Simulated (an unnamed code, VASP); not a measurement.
## LiH in two plane-wave programs

Wanted: the spread between two codes on one cell, functional and k mesh. The cell is taken from a series of VASP runs on this material, whose earlier steps may have relaxed, scaled or displaced it; both programs get it as it stands.

Method: plane waves, with VASP 6.6.1 beside it; relaxation of cell and atoms at LDA and zone-centre phonons at PBEsol, in the unnamed code.

### 1. Set-up

The structure is cubic, space group Fm-3m (No. 225). The conventional cell has a = 3.902 Å, b = 3.902 Å, c = 3.902 Å, α = 90.00°, β = 90.00°, γ = 90.00°. Nearest to Li lie 6 H at 1.95 Å. H has 6 Li at 1.95 Å nearest. Farther neighbours are not listed.

### 2. The unnamed code: relaxation of cell and atoms, LDA

The unnamed code runs on its default PAW (the set named soft_2) files.

The relaxed volume is the usual yardstick between codes: its relative difference is about their pressure difference at one cell divided by the bulk modulus.

Input file input.yaml:

```yaml
crystal:
  lattice:
    - [0.0, 1.9510284182, 1.9510284182]
    - [1.9510284182, 0.0, 1.9510284182]
    - [1.9510284182, 1.9510284182, 0.0]
  atoms:
    - { symbol: Li, position: [0.0, 0.0, 0.0] }
    - { symbol: H, position: [0.5, 0.5, 0.5] }
hamiltonian:
  xc: lda
  pseudopotentials: { kind: paw }
kpoints:
  mp_grid: { grid: [14, 14, 14] }
scf:
  occupations: { method: gaussian, width: 0.03 }
relax:
  f_tol: 0.01
  max_steps: 60
  cell: { stress_tol: 0.05 }
output:
  forces: true
  stress: true
  write_density: true
  write_potential: true
  elf: true
  volumetric_format: npy
```

Launch:

```
$ dft run input.yaml --threads 4 --pin off --max-ram 9216MiB --backend cpu --events-out ev --progress --plain --runs-dir out
```

Numbers of over 12 decimals in the logs are rounded to 6 here.

The log of the run:

```text
Engine: dft, x86_64-unknown-linux-gnu
Pseudopotentials: kind: paw
Pseudopotential: Li, paw, valence charge 3, recommended cutoff 420 eV (normal), Li.paw
Pseudopotential: H, paw, valence charge 1, recommended cutoff 420 eV (normal), H.paw
Functional definition: SPW92
  exchange = slater_x
  correlation = pw_c
Crystal: 2 atoms, lattice volume = 14.853 Å³
Basis set: ecut = 420 eV, 283 PW (Γ)
Bands: 6, of which v1, the nominal top of the filled ones, is band 2 counted from 1 (1 counted from 0)
Symmetry: 48 space group operations
Space group: Fm-3m (ITA 225), of the structure as read, at distance tolerance 2.5e-5 Å
k-points: 104 of 2744
Non-local potential: Li, projectors of the file, l = 0: 3, l = 1: 2, l = 2: 1
Non-local potential: H, projectors of the file, l = 0: 2, l = 1: 1
PAW form: soft (Blöchl's): semilocal exchange-correlation on the pseudo side does not see the compensation charge
PAW one-centre angular grid: Li, 110 points (default); XC on 64 Gauss nodes
PAW one-centre angular grid: H, 110 points (default); XC on 64 Gauss nodes
Initial density: superposition of atomic densities (neutral atoms: chi_scale 0, normalization atom), corrected by the library's trained network
Initial wavefunctions: pseudopotential atomic-orbital guess
Functional: x = slater, c = lda
SCF iter   1: F=—  HF=-218.224409 eV  |F-HF|=—  |Δ(HF+E_count)|=         —  Δρ=1.28e-2  dr2=1.48e-2  ethr=1.77e-3  ⟨swp⟩=4.2  Hψ=4990  notcnv=0
preconditioner: auto → none  [insulator: Δε(μ)=2.403 eV  Ē_g=14.544 eV  σ=0.030 eV  W_gap=1.00  n_scr=0 (ndim 8)  ℏωp=13.6 eV  f_vac=0.000  D(μ)=0.00/eV (n_scr^D=0)  ε∞_Penn≈1.9]
SCF iter   2: F=—  HF=-218.215789 eV  |F-HF|=—  |Δ(HF+E_count)|=   8.62e-3  Δρ=4.52e-3  dr2=1.71e-3  ethr=3.71e-4  ⟨swp⟩=1.9  Hψ=1642  notcnv=0
SCF iter   3: F=—  HF=-218.214444 eV  |F-HF|=—  |Δ(HF+E_count)|=   1.35e-3  Δρ=1.59e-4  dr2=2.06e-6  ethr=4.28e-5  ⟨swp⟩=2.2  Hψ=1147  notcnv=0
SCF iter   4: F=—  HF=-218.214445 eV  |F-HF|=—  |Δ(HF+E_count)|=   5.55e-7  Δρ=2.11e-5  dr2=4.07e-8  ethr=5.16e-8  ⟨swp⟩=2.1  Hψ=832  notcnv=0
iter 5 did not close the SCF: its close was put off for the readings that it lacked (scf_convergence_deferred on its scf_iter line)
SCF iter   5: F=-218.214445 eV  HF=-218.214445 eV  |F-HF|=1.33e-10  |Δ(HF+E_count)|=   2.73e-8  Δρ=2.73e-6  dr2=8.61e-10  ethr=1.02e-9  ⟨swp⟩=1.1  Hψ=630  notcnv=0
SCF iter   6: F=-218.214445 eV  HF=-218.214445 eV  |F-HF|=8.53e-14  |Δ(HF+E_count)|=  3.05e-11  Δρ=8.23e-8  dr2=3.82e-13  ethr=2.15e-11  ⟨swp⟩=3.1  Hψ=2073  notcnv=0
SCF 1 converged in 6 iterations: F = -218.214445 eV  dr2 = 3.82e-13
  greatest PAW one-centre occupation: 1.000 electrons in one spin orbital (limit 2), on the Li atom at site 0 (counted from 0), in its partial waves of l = 0
relax step   1: F+E_penalty+E_count = -218.21444463 eV  Δ(F+E_penalty+E_count) = +0.000e0 eV  max|allowed force component| = 5.444e-31 eV/Å  Δτ_max = 0.0000 Å  P = +0.215 GPa  Ω = 14.853 Å³  (6 SCF iters, accepted)
[...]
relax step   2: F+E_penalty+E_count = -218.21445288 eV  Δ(F+E_penalty+E_count) = -8.248e-6 eV  max|allowed force component| = 3.564e-31 eV/Å  Δτ_max = 0.0000 Å  P = +0.077 GPa  Ω = 14.903 Å³  energy of the carried Pulay correction = -3.664e-5 eV  (3 SCF iters, dr2 threshold 1.15e-7 eV, accepted)
[...]
relax step   3: F+E_penalty+E_count = -218.21443908 eV  Δ(F+E_penalty+E_count) = +1.380e-5 eV  max|allowed force component| = 1.430e-30 eV/Å  Δτ_max = 0.0000 Å  P = +0.000 GPa  Ω = 14.930 Å³  energy of the carried Pulay correction = -5.711e-5 eV  (3 SCF iters, dr2 threshold 1.48e-8 eV, accepted)
[...]
relax step   4: F+E_penalty+E_count = -218.21449273 eV  Δ(F+E_penalty+E_count) = -5.366e-5 eV  max|allowed force component| = 1.233e-30 eV/Å  Δτ_max = 0.0000 Å  P = +0.003 GPa  Ω = 14.930 Å³  stress off target by 3.20e-3 GPa  SCF on the basis re-selected at this cell (its energy is not comparable with the rows above)  (3 SCF iters)
basis re-selected at this cell: Δ(F+E_penalty+E_count) = -5.366e-5 eV, ΔP = +0.003 GPa vs the last step (what re-selecting the basis moved, of the pressure what is left beyond the Pulay correction that the steps carried, after the strain that the cell walked since its last selection, with what the two solves' SCF thresholds leave and, on support functions, any second-order correction that the steps lacked; it is no m [...]
SCF converged after 3 iterations
Free energy (F): -218.214493 eV
Harris-Foulkes:  -218.214493 eV  (|F-HF|=5.49e-12)
Internal energy: -218.214493 eV  (E = F + TS)
E sigma→0 (E₀):  -218.214493 eV
Fermi energy:    2.413225 eV
--- Per-component energies (eV) ---
  E_band       = -87.319178
  E_kinetic    = 36.069546
  E_local      = -120.823056  (includes V_loc(G=0)·N_el)
  E_nonlocal   = -31.567603
  E_hartree    = 33.582022
  E_xc         = -19.984381
  E_vxc        = -26.070826  (∫ρ·V_xc dr)
  E_paw        = -18.995233  (= ΣΔE_a)
  E_vpaw       = -12.090185  (= ΣTr[D̂ρ^β])
  E_aug_tail   = -0.001098  (compensation charges beyond the density's cutoff)
  E_ewald      = -96.494690
  E_smearing   = -0.000000  (= −TS)
  E_closure    = 0.000000  (closes the sum)
  Σ components = -218.214493   (vs F -218.214493, Δ=0.00e0)
--- Forces (eV/Å), atoms counted from 1 ---
  atom   1  Li    -0.00000000     0.00000000     0.00000000
  atom   2  H      0.00000000    -0.00000000     0.00000000
  max |Σ_I F_I| component: 2.27e-30 eV/Å
--- Stress (GPa, compression-positive) ---
        0.003204       0.000000       0.000000
        0.000000       0.003204       0.000000
        0.000000       0.000000       0.003204
  P = ⅓ Tr σ = 0.0032 GPa (0.032 kbar)
--- Band table (eV; the first three rows and the last of 104) ---
  k-point 0: bands = ["-42.2415", "-4.7006", "18.2835", "19.3089", "19.3089", "19.3089"]
  k-point 1: bands = ["-42.2381", "-4.6098", "17.2122", "18.9309", "19.0803", "19.0803"]
  k-point 2: bands = ["-42.2284", "-4.3398", "14.8288", "18.1346", "18.6049", "18.6049"]
  k-point 103: bands = ["-42.1505", "0.8561", "5.4516", "6.8148", "13.1926", "19.2110"]
--- Relaxed structure (3 steps of the walk, 3 accepted, 1 SCFs on fresh bases) ---
  F+E_penalty+E_count = -218.21449273 eV   max|allowed force component| = 1.233e-30 eV/Å   (the final SCF, on the basis selected at the relaxed cell)
  cell:  # Å, volume = 14.9302 Å³
    - [0, 1.954394, 1.954394]
    - [1.954394, 0, 1.954394]
    - [1.954394, 1.954394, 0]
  atoms:
    - { symbol: Li, position: [0, 0, 0] }
    - { symbol: H, position: [0.500000, 0.500000, 0.500000] }
```

Elapsed: 0.95 s, on 4 threads of AMD EPYC 7B13 (Zen 3), shared host; peak memory 0.34 GiB.

### 3. VASP: relaxation of cell and atoms, LDA

The same cell, functional (in two slightly different forms), mesh and smearing now go to VASP, with its own data sets and cutoff.

Lines of VASP's logs that name or quote its potential files are left out.

Input file INCAR:

```
SYSTEM = LiH
PREC = Accurate
ENCUT = 650
EDIFF = 1E-07
NELM = 100
ISMEAR = 0
SIGMA = 0.03
LREAL = .FALSE.
ALGO = Normal
GGA = CA
NBANDS = 8
LORBIT = 11
LWAVE = .FALSE.
LCHARG = .FALSE.
KPAR = 2
IBRION = 2
NSW = 50
ISIF = 3
EDIFFG = -0.002
```

Input file POSCAR:

```
LiH
1.0
    0.0000000000      1.9510284182      1.9510284182
    1.9510284182      0.0000000000      1.9510284182
    1.9510284182      1.9510284182      0.0000000000
Li H
1 1
Direct
    0.0000000000      0.0000000000      0.0000000000
    0.5000000000      0.5000000000      0.5000000000
```

Input file KPOINTS:

```
Automatic mesh
0
Gamma
14 14 14
0 0 0
```

Potentials, in the order of the species: Li_sv and H (LDA family, release 64).

Launch:

```
$ mpirun -np 2 vasp_std
```

The log of the run:

```text
[banner, memory and clock lines left out]
running    2 mpi-ranks, on    1 nodes
 distrk:  each k-point on    1 cores,    2 groups
 distr:  one band on    1 cores,    1 groups

 POSCAR found type information on POSCAR LiH
 POSCAR found :  2 types and       2 ions
 LDA part: xc-table for (Slater(with rela. corr.)+CA(PZ))
 , standard interpolation
 POSCAR, INCAR and KPOINTS ok, starting setup
 FFT: planning ... GRIDC
 FFT: planning ... GRID_SOFT
 FFT: planning ... GRID
 WAVECAR not read
 entering main loop
       N       E                     dE             d eps       ncg     rms          rms(c)
DAV:   1    -0.279683201902E+01   -0.27968E+01   -0.16837E+03  1680   0.527E+02
DAV:   2    -0.671460367365E+01   -0.39178E+01   -0.39178E+01  2312   0.501E+01
DAV:   3    -0.675579974559E+01   -0.41196E-01   -0.41196E-01  2056   0.519E+00
DAV:   4    -0.675597449988E+01   -0.17475E-03   -0.17475E-03  2464   0.280E-01
DAV:   5    -0.675597492376E+01   -0.42388E-06   -0.42388E-06  2136   0.989E-03    0.286E+00
DAV:   6    -0.656181080741E+01    0.19416E+00   -0.17324E-01  1968   0.136E+00    0.141E+00
DAV:   7    -0.649558766511E+01    0.66223E-01   -0.21069E-01  2232   0.163E+00    0.208E-01
DAV:   8    -0.649631058996E+01   -0.72292E-03   -0.31053E-03  1824   0.418E-01    0.460E-02
DAV:   9    -0.649624754497E+01    0.63045E-04   -0.22696E-04  2448   0.676E-02    0.410E-03
DAV:  10    -0.649624744986E+01    0.95113E-07   -0.43643E-06  1952   0.173E-02    0.279E-03
DAV:  11    -0.649624750146E+01   -0.51603E-07   -0.77857E-08  2424   0.158E-03
   1 F= -.64962475E+01 E0= -.64962475E+01  d E =-.649625E+01
 curvature:   0.00 expect dE= 0.000E+00 dE for cont linesearch  0.000E+00
 trial: gam= 0.00000 g(F)=  0.290E-62 g(S)=  0.194E-05 ort = 0.000E+00 (trialstep = 0.100E+01)
 search vector abs. value=  0.194E-05
 bond charge predicted
       N       E                     dE             d eps       ncg     rms          rms(c)
DAV:   1    -0.649624946223E+01   -0.20124E-05   -0.13643E-05  2024   0.273E-02    0.710E-03
DAV:   2    -0.649624916033E+01    0.30190E-06   -0.21537E-07  2120   0.416E-03    0.410E-03
DAV:   3    -0.649624905719E+01    0.10314E-06   -0.24485E-07  2552   0.233E-03    0.220E-04
DAV:   4    -0.649624905815E+01   -0.95940E-09   -0.24025E-09   984   0.579E-04
   2 F= -.64962491E+01 E0= -.64962491E+01  d E =-.155669E-05
 trial-energy change:   -0.000002  1 .order   -0.000002   -0.000002   -0.000001
 step:   3.0123(harm=  3.0123)  dis= 0.00000  next Energy=    -6.496250 (dE=-0.292E-05)
 reached required accuracy - stopping structural energy minimisation
```

Hardware: 2 MPI ranks of AMD EPYC 7R43 (Zen 3), shared host.

Parts of OUTCAR (step 3):

```text
ion  position               nearest neighbor table
   1  0.000  0.000  0.000-
   2  0.500  0.500  0.500-

  LATTYP: Found a face centered cubic cell.
 ALAT       =     3.9020568364

 Subroutine GETGRP returns: Found 48 space group operations
 (whereof 48 operations were pure point group operations)

The static configuration has the point symmetry O_h .

 Found    104 irreducible k-points:

   k-points           NKPTS =    104   k-points in BZ     NKDIM =    104   number of bands    NBANDS=      8

   dimension x,y,z NGX =    24 NGY =   24 NGZ =   24
   dimension x,y,z NGXF=    48 NGYF=   48 NGZF=   48

   ENCUT  =  650.0 eV  47.77 Ry    6.91 a.u.   5.74  5.74  5.74*2*pi/ulx,y,z

   NELECT =       4.0000    total number of electrons

 k-points in reciprocal lattice and weights: Automatic mesh
   0.00000000  0.00000000  0.00000000       0.000
   0.07142857  0.00000000  0.00000000       0.003
   0.14285714  0.00000000  0.00000000       0.003
   0.21428571  0.00000000  0.00000000       0.003
   0.28571429  0.00000000  0.00000000       0.003
   0.35714286  0.00000000  0.00000000       0.003
   0.42857143  0.00000000  0.00000000       0.003
   0.50000000  0.00000000  0.00000000       0.001
   0.07142857  0.07142857  0.00000000       0.002
[...]
-0.28571429  0.42857143  0.21428571       0.009
  -0.28571429  0.50000000  0.21428571       0.004

 average (electrostatic) potential at core
       1 -65.5471       2 -33.3116

 E-fermi :   0.8894

 k-point     1 :       0.0000    0.0000    0.0000
  band No.  band energies     occupation
      1     -42.7986      2.00000
      2      -5.2522      2.00000
      3      17.8129      0.00000
      4      18.8421      0.00000
      5      18.8421      0.00000
      6      18.8421      0.00000
      7      23.8379      0.00000
    ...

 k-point     2 :       0.0714    0.0000    0.0000
  band No.  band energies     occupation
      1     -42.7951      2.00000
      2      -5.1612      2.00000
      3      16.7368      0.00000
      4      18.4631      0.00000
      5      18.6119      0.00000
      6      18.6119      0.00000
      7      23.2736      0.00000
    ...

 k-point     3 :       0.1429    0.0000    0.0000
  band No.  band energies     occupation
      1     -42.7853      2.00000
      2      -4.8912      2.00000
      3      14.3425      0.00000
      4      17.6652      0.00000
      5      18.1334      0.00000
      6      18.1334      0.00000
      7      23.5287      0.00000
    ...

  Total       -0.0034600     -0.0034600     -0.0034600      0.0000000     -0.0000000      0.0000000
  in kB       -0.3733650     -0.3733650     -0.3733650      0.0000000     -0.0000000      0.0000000
  external PRESSURE =      -0.3733650 kB  Pullay stress =       0.0000000 kB

  energy-cutoff  :      650.00
  volume of cell :       14.85
      direct lattice vectors                 reciprocal lattice vectors
     0.000000000  1.950784664  1.950784664    -0.256307121  0.256307121  0.256307121
     1.950784664 -0.000000000  1.950784664     0.256307121 -0.256307121  0.256307121
     1.950784664  1.950784664  0.000000000     0.256307121  0.256307121 -0.256307121

 POSITION                                       TOTAL-FORCE (eV/Angst)
 -----------------------------------------------------------------------------------
      0.00000      1.95078      1.95078         0.000000      0.000000     -0.000000
      1.95078      1.95078      1.95078        -0.000000     -0.000000      0.000000
 -----------------------------------------------------------------------------------
    total drift:                               -0.000000     -0.000000      0.000000

  FREE ENERGIE OF THE ION-ELECTRON SYSTEM (eV)
  ---------------------------------------------------
  free  energy   TOTEN  =        -6.4962490581 eV

  energy  without entropy=       -6.4962490581  energy(sigma->0) =       -6.49624906

 reached required accuracy - stopping structural energy minimisation

 total charge
# of ion       s       p       d       tot
------------------------------------------
    1        2.025   0.089   0.000   2.115
    2        0.533   0.002   0.000   0.535
--------------------------------------------------
tot          2.558   0.092   0.000   2.650

[... 3 further parts left out ...]
```

CONTCAR:

```
LiH
   1.00000000000000
     0.0000000000000000    1.9507846635311925    1.9507846635311925
     1.9507846635311925   -0.0000000000000000    1.9507846635311925
     1.9507846635311925    1.9507846635311925    0.0000000000000000
  Li              H
     1     1
Direct
     1.0000000000000000    0.0000000000000000    0.0000000000000000
     0.5000000000000000    0.5000000000000000    0.5000000000000000
```

### 4. Comparison

Known differences besides the potentials themselves: the two LDA forms differ slightly; both relaxations stop at a tolerance, which leaves soft axes loose, and VASP keeps its plane-wave basis; the cutoff is 420 eV in the unnamed code and 650 eV in VASP; VASP's log shows a relativistic correction to its local exchange, the unnamed code's none; the unnamed code adds a Pulay correction to the stress that steers its cell, VASP none. Total energies have different zeros and are not compared.

Both answers:

| quantity | unnamed code | VASP | difference |
| --- | --- | --- | --- |
| volume (Å³) | 14.93 | 14.85 | +0.56 % |
| edge a after relaxation, in the typed setting (Å) | 2.764 | 2.759 | +0.18 % |

The walks stopped with 0.00 GPa left in the unnamed code and -0.04 GPa in VASP; each walk ends within a tolerance, so the volume difference is uncertain by about these residues over the bulk modulus, most in soft cells.

(Part 1 of 2 ends here.)

[Lines on the potential files, build, host, timing and source positions are cut from VASP's logs without a mark.]

[Logs are printed without paths, hosts, clocks, repeated set-up lines and the standing remarks that a program may print on its own settings, such as how far it seeks lower states.]

[Hosts, paths, dates, database ids (printed as entryN), source tags and the programs' standing remarks are cut or masked in the printed files.]
